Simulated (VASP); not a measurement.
# NbRh (Pmma) in VASP: notebook

The runs below take NbRh through single point, with BLYP, PBEsol, r2SCAN.

Program: VASP 6.6.1. These are calculated values, not measurements. Logs are shortened: lines on timing, memory, paths and dates and some standing lists are left out, and cuts for length are marked.

**1. The cell of the first run**

Symmetry: Pmma, No. 51, orthorhombic system. The conventional cell has a = 4.510 Å, b = 2.813 Å, c = 4.808 Å, α = 90.00°, β = 90.00°, γ = 90.00°. Within 3.6 Å of Nb (site symmetry mm2) lie 8 Rh at 2.74 to 2.83 Å and 4 Nb at 2.81 to 2.85 Å. Within 3.6 Å of Rh (site symmetry mm2) lie 8 Nb at 2.74 to 2.83 Å and 4 Rh at 2.80 to 2.81 Å.

**2. Single point, BLYP**

INCAR reads:

```
SYSTEM = NbRh
  PREC = Accurate
  ENCUT = 520
  EDIFF = 1E-6
  ISMEAR = 1
  SIGMA = 0.1
  LREAL = .False.
  LASPH = .True.
  NELM = 100
  ALGO = Normal
  ISIF = 2
  LWAVE = .False.
  LCHARG = .False.
  GGA = B5
  ALDAX = 1.0
  AGGAX = 1.0
  AGGAC = 1.0
  ALDAC = 0.0
  NBANDS = 36
```

KPOINTS reads:

```
Automatic mesh
0
Gamma
  5 9 5
  0 0 0
```

POSCAR reads:

```
NbRh
1.0
    4.5100000000      0.0000000000      0.0000000000
    0.0000000000      2.8130000000      0.0000000000
    0.0000000000      0.0000000000      4.8080000000
Nb Rh
2 2
Direct
    0.2500000000      0.0000000000      0.1820000000
    0.7500000000      0.0000000000      0.8180000000
    0.2500000000      0.5000000000      0.6720000000
    0.7500000000      0.5000000000      0.3280000000
```

Potentials or basis: VASP PAW PBE potentials, release 64 (Nb_sv, Rh_pv).

Run with:

```
$ cat potpaw_PBE.64/Nb_sv/POTCAR potpaw_PBE.64/Rh_pv/POTCAR > POTCAR
$ mpirun -np 1 vasp_std > vasp.out
```

OUTCAR:

```text
SYSTEM = NbRh
   PREC = Accurate
   ENCUT = 520
   EDIFF = 1E-6
   ISMEAR = 1
   LREAL = .False.
   LASPH = .True.
   NELM = 100
   ISIF = 2
   GGA = B5

 ion  position               nearest neighbor table
   1  0.250  0.000  0.182-   3 2.74   3 2.74   4 2.75   4 2.75   4 2.75   4 2.75   3 2.83   3 2.83
                             2 2.85   2 2.85
   2  0.750  0.000  0.818-   4 2.74   4 2.74   3 2.75   3 2.75   3 2.75   3 2.75   4 2.83   4 2.83
                             1 2.85   1 2.85
   3  0.250  0.500  0.672-   1 2.74   1 2.74   2 2.75   2 2.75   2 2.75   2 2.75   4 2.80   4 2.80
                             1 2.83   1 2.83
   4  0.750  0.500  0.328-   2 2.74   2 2.74   1 2.75   1 2.75   1 2.75   1 2.75   3 2.80   3 2.80
                             2 2.83   2 2.83

  LATTYP: Found a simple orthorhombic cell.
 ALAT       =     2.8130000000
 B/A-ratio  =     1.6032705297
 C/A-ratio  =     1.7092072520

  Lattice vectors:

 A1 = (   0.0000000000,  -2.8130000000,   0.0000000000)
 A2 = (   4.5100000000,   0.0000000000,   0.0000000000)
 A3 = (   0.0000000000,   0.0000000000,   4.8080000000)

Analysis of symmetry for initial positions (statically):
=====================================================================
 Subroutine PRICEL returns:
 Original cell was already a primitive cell.

 Routine SETGRP: Setting up the symmetry group for a
 simple orthorhombic supercell.

 Subroutine GETGRP returns: Found  8 space group operations
 (whereof  4 operations were pure point group operations)
 out of a pool of  8 trial point group operations.

The static configuration has the point symmetry C_2h.
 The point group associated with its full space group is D_2h.

Analysis of symmetry for dynamics (positions and initial velocities):
=====================================================================
 Subroutine PRICEL returns:
 Original cell was already a primitive cell.

 Routine SETGRP: Setting up the symmetry group for a
 simple orthorhombic supercell.

 Subroutine GETGRP returns: Found  8 space group operations
 (whereof  4 operations were pure point group operations)
 out of a pool of  8 trial point group operations.

The dynamic configuration has the point symmetry C_2h.
 The point group associated with its full space group is D_2h.

 Subroutine INISYM returns: Found  8 space group operations
 (whereof  4 operations are pure point group operations),
 and found     1 'primitive' translations

----------------------------------------------------------------------------------------

                                     Primitive cell

  volume of cell :      60.9973

  direct lattice vectors                    reciprocal lattice vectors
     4.510000000  0.000000000  0.000000000     0.221729490  0.000000000  0.000000000
     0.000000000  2.813000000  0.000000000     0.000000000  0.355492357  0.000000000
     0.000000000  0.000000000  4.808000000     0.000000000  0.000000000  0.207986689

  length of vectors
     4.510000000  2.813000000  4.808000000     0.221729490  0.355492357  0.207986689

  position of ions in fractional coordinates (direct lattice)
     0.250000000  0.000000000  0.182000000
     0.750000000  0.000000000  0.818000000
     0.250000000  0.500000000  0.672000000
     0.750000000  0.500000000  0.328000000

  ion indices of the primitive-cell ions
   primitive index   ion index
                 1           1
                 2           2
                 3           3
                 4           4

----------------------------------------------------------------------------------------

 KPOINTS: Automatic mesh

Automatic generation of k-mesh.
 Grid dimensions read from file:
 generate k-points for:    5    9    5

 Generating k-lattice:

  Cartesian coordinates                     Fractional coordinates (reciprocal lattice)
     0.044345898  0.000000000  0.000000000     0.200000000  0.000000000  0.000000000
     0.000000000  0.039499151  0.000000000     0.000000000  0.111111111  0.000000000
     0.000000000  0.000000000  0.041597338     0.000000000  0.000000000  0.200000000

  Length of vectors
     0.044345898  0.039499151  0.041597338

  Shift w.r.t. Gamma in fractional coordinates (k-lattice)
     0.000000000  0.000000000  0.000000000

 Subroutine IBZKPT returns following result:
 ===========================================

 Found     45 irreducible k-points:

 Following reciprocal coordinates:
            Coordinates               Weight
  0.000000  0.000000  0.000000      1.000000
  0.200000  0.000000  0.000000      2.000000
  0.400000  0.000000  0.000000      2.000000
  0.000000  0.111111  0.000000      2.000000
  0.200000  0.111111  0.000000      4.000000
  0.400000  0.111111  0.000000      4.000000
[... 16 lines left out ...]
  0.200000  0.222222  0.200000      8.000000
  0.400000  0.222222  0.200000      8.000000
 [... further k-points ...]
   k-points           NKPTS =     45   k-points in BZ     NKDIM =     45   number of bands    NBANDS=     36
   number of dos      NEDOS =    301   number of ions     NIONS =      4
   total plane-waves  NPLWV =  31104
   dimension x,y,z NGX =    36 NGY =   24 NGZ =   36
   dimension x,y,z NGXF=    72 NGYF=   48 NGZF=   72
   ions per type =               2   2
   NGX,Y,Z   is equivalent  to a cutoff of  13.27, 14.18, 12.45 a.u.
   NGXF,Y,Z  is equivalent  to a cutoff of  26.54, 28.37, 24.90 a.u.
 SYSTEM =  NbRh
   PREC   = accura    normal or accurate (medium, high low for compatibility)
   ISTART =      0    job   : 0-new  1-cont  2-samecut
   ICHARG =      2    charge: 1-file 2-atom 10-const
   ISPIN  =      1    spin polarized calculation?
   LNONCOLLINEAR =      F non collinear calculations
   LSORBIT =      F    spin-orbit coupling
   LASPH  =      T    aspherical Exc in radial PAW
   ENCUT  =  520.0 eV  38.22 Ry    6.18 a.u.   8.39  5.23  8.94*2*pi/ulx,y,z
   NELM   =    100;   NELMIN=  2; NELMDL= -5     # of ELM steps
   EDIFF  = 0.1E-05   stopping-criterion for ELM
   LREAL  =      F    real-space projection
[... 7 lines left out ...]
   TEBEG  =    0.0;   TEEND  =   0.0 temperature during run
   PSTRESS=    0.0 pullay stress
   NELECT =      56.0000    total number of electrons
   NUPDOWN=      -1.0000    fix difference up-down
   EMIN   =  10.00;   EMAX   =-10.00  energy-range for DOS
   EFERMI =   0.00;   METHOD = LEGACY
   ISMEAR =     1;   SIGMA  =   0.10  broadening in eV -4-tet -1-fermi 0-gaus
   EFERMI_NEDOS =   21; number of points for ismear=-14 and -15
   IALGO  =     38    algorithm
   IMIX   =      4    mixing-type and parameters
     AMIX     =   0.40;   BMIX     =  1.00
     AMIX_MAG =   1.60;   BMIX_MAG =  1.00
  volume/ion in A,a.u.               =      15.25       102.91
  Fermi-wavevector in a.u.,A,eV,Ry     =   1.591111  3.006765 34.444993  2.531636
  Thomas-Fermi vector in A             =   2.689702
   LORBIT       =      0    0 simple, 1 ext, 2 COOP (PROOUT), +10 PAW based schemes
   GGA     = B5    functional components
   LHFCALC =     F    Hartree Fock is set to
   AEXX    =    0.0000 exact exchange contribution
   IVDW    =     0    specifies the selected vdW correction
   LEPSILON=     F    determine dielectric tensor
   LRPA    =     F    only Hartree local field effects (RPA)
 non-spin polarized calculation
 Methfessel and Paxton  Order N= 1 SIGMA  =   0.10
  energy-cutoff  :      520.00
  volume of cell :       61.00
 maximum number of plane-waves:      1659
 NGX is ok and might be reduce to    36
   NGX = 17   NGY = 11   NGZ = 17

 number of electron      55.9999996 magnetization

 Free energy of the ion-electron system (eV)
  ---------------------------------------------------
  ext. energy  EPLUGINS =         0.00000000
  ---------------------------------------------------
  free energy    TOTEN  =       -31.28675018 eV

  energy without entropy =      -31.28602777  energy(sigma->0) =      -31.28650938

 E-fermi :  12.8458     XC(G=0): -12.7537

 val. band max:       12.8311181159   @ k =   0.4000   0.3333   0.2000
 cond. band min:      12.8463712913   @ k =   0.0000   0.1111   0.0000
 fundamental gap:      0.0152531754
 Fermi energy:        12.8458462452

 k-point     1 :       0.0000    0.0000    0.0000
  band No.  band energies     occupation
      1     -41.9246      2.00000
      2     -41.8124      2.00000
      3     -33.5269      2.00000
      4     -33.4888      2.00000
      5     -33.4060      2.00000
      6     -33.3549      2.00000
[... 28 lines left out ...]
     35      16.9073      0.00000
     36      17.0398      0.00000

 k-point     2 :       0.2000    0.0000    0.0000
  band No.  band energies     occupation
      1     -41.9148      2.00000
      2     -41.8241      2.00000
      3     -33.5221      2.00000
      4     -33.4960      2.00000
      5     -33.3994      2.00000
      6     -33.3534      2.00000
[... 28 lines left out ...]
     35      16.4930      0.00000
     36      17.0114      0.00000

 k-point     3 :       0.4000    0.0000    0.0000
  band No.  band energies     occupation
      1     -41.8882      2.00000
      2     -41.8536      2.00000
      3     -33.5148      2.00000
      4     -33.5075      2.00000
      5     -33.3798      2.00000
      6     -33.3595      2.00000
[... 28 lines left out ...]
     35      16.6775      0.00000
     36      16.9672      0.00000

 k-point     4 :       0.0000    0.1111    0.0000
  band No.  band energies     occupation
      1     -41.9101      2.00000
      2     -41.7979      2.00000
      3     -33.5230      2.00000
      4     -33.4851      2.00000
      5     -33.4029      2.00000
      6     -33.3518      2.00000
[... 28 lines left out ...]
     35      16.7294      0.00000
     36      17.5552      0.00000

 k-point     5 :       0.2000    0.1111    0.0000
  band No.  band energies     occupation
      1     -41.9002      2.00000
      2     -41.8094      2.00000
      3     -33.5188      2.00000
      4     -33.4922      2.00000
      5     -33.3961      2.00000
      6     -33.3509      2.00000
[... 655 lines left out ...]
 k-point    22 :       0.0000    0.2222    0.2000
  band No.  band energies     occupation
      1     -41.8729      2.00000
      2     -41.7619      2.00000
      3     -33.5122      2.00000
      4     -33.4733      2.00000
      5     -33.4174      2.00000
      6     -33.3941      2.00000
[... 28 lines left out ...]
     35      16.5761      0.00000
     36      18.2139      0.00000

 k-point    23 :       0.2000    0.2222    0.2000
  band No.  band energies     occupation
      1     -41.8627      2.00000
      2     -41.7730      2.00000
      3     -33.5099      2.00000
      4     -33.4806      2.00000
      5     -33.4155      2.00000
      6     -33.3950      2.00000
[... 28 lines left out ...]
     35      16.5265      0.00000
     36      18.5118      0.00000

 k-point    24 :       0.4000    0.2222    0.2000
  band No.  band energies     occupation
      1     -41.8357      2.00000
      2     -41.8014      2.00000
      3     -33.5040      2.00000
      4     -33.4940      2.00000
      5     -33.4098      2.00000
      6     -33.4021      2.00000
[... 28 lines left out ...]
     35      16.4935      0.00000
     36      16.7379      0.00000

 [... further k-points ...]
[... 5 lines left out ...]
  --------------------------------------------------------------------------------------
  -------------------------------------------------------------------------------------
  Total        7.4153148      6.4058894      9.4266241      0.0000000      0.0000000      0.0000000
  in kB      194.7733076    168.2593809    247.6030782      0.0000000      0.0000000      0.0000000
  external PRESSURE =     203.5452556 kB  Pullay stress =       0.0000000 kB

 VOLUME and BASIS-vectors are now :
 -----------------------------------------------------------------------------
  energy-cutoff  :      520.00
  volume of cell :       61.00
      direct lattice vectors                 reciprocal lattice vectors
     4.510000000  0.000000000  0.000000000     0.221729490  0.000000000  0.000000000
     0.000000000  2.813000000  0.000000000     0.000000000  0.355492357  0.000000000
     0.000000000  0.000000000  4.808000000     0.000000000  0.000000000  0.207986689

 POSITION                                       TOTAL-FORCE (eV/Angst)
 -----------------------------------------------------------------------------------
      1.12750      0.00000      0.87506         0.000000      0.000000      0.252776
      3.38250      0.00000      3.93294         0.000000      0.000000     -0.252776
      1.12750      1.40650      3.23098        -0.000000     -0.000000      0.778706
      3.38250      1.40650      1.57702         0.000000      0.000000     -0.778706
 -----------------------------------------------------------------------------------
    total drift:                                0.000000     -0.000000     -0.000000

  FREE ENERGIE OF THE ION-ELECTRON SYSTEM (eV)
  ---------------------------------------------------
  free  energy   TOTEN  =       -31.2867501802 eV

  energy  without entropy=      -31.2860277711  energy(sigma->0) =      -31.28650938
```

Run time: 52 s. Hardware: 1 thread of Intel Xeon 6975P-C (Granite Rapids), shared host; peak memory 0.22 GiB.

What came out:

```
Free energy            : -31.2868 eV
Pressure               : 20.4 GPa
Largest force          : 0.779 eV/Å
Band gap on the k mesh : zero (band 28 reaches 13.81 eV, above the bottom of band 29 at 11.74 eV)
```

Forces in eV/Å, atoms in the order of the input:
```
Nb   0.000  0.000  0.253
Nb   0.000  0.000 -0.253
Rh   0.000  0.000  0.779
Rh   0.000  0.000 -0.779
```

Levels at points of the mesh, in eV from the Fermi level:
```csv
k point,band 25,band 26,band 27,band 28,band 29,band 30,band 31,band 32
"(0.00, 0.00, 0.00)",-1.58,-1.31,-0.67,-0.19,0.02,0.23,1.74,2.97
```

Caveat: the PAW data sets were made with another functional, which shifts forces and pressure a little.

[end of part 1 of 2]
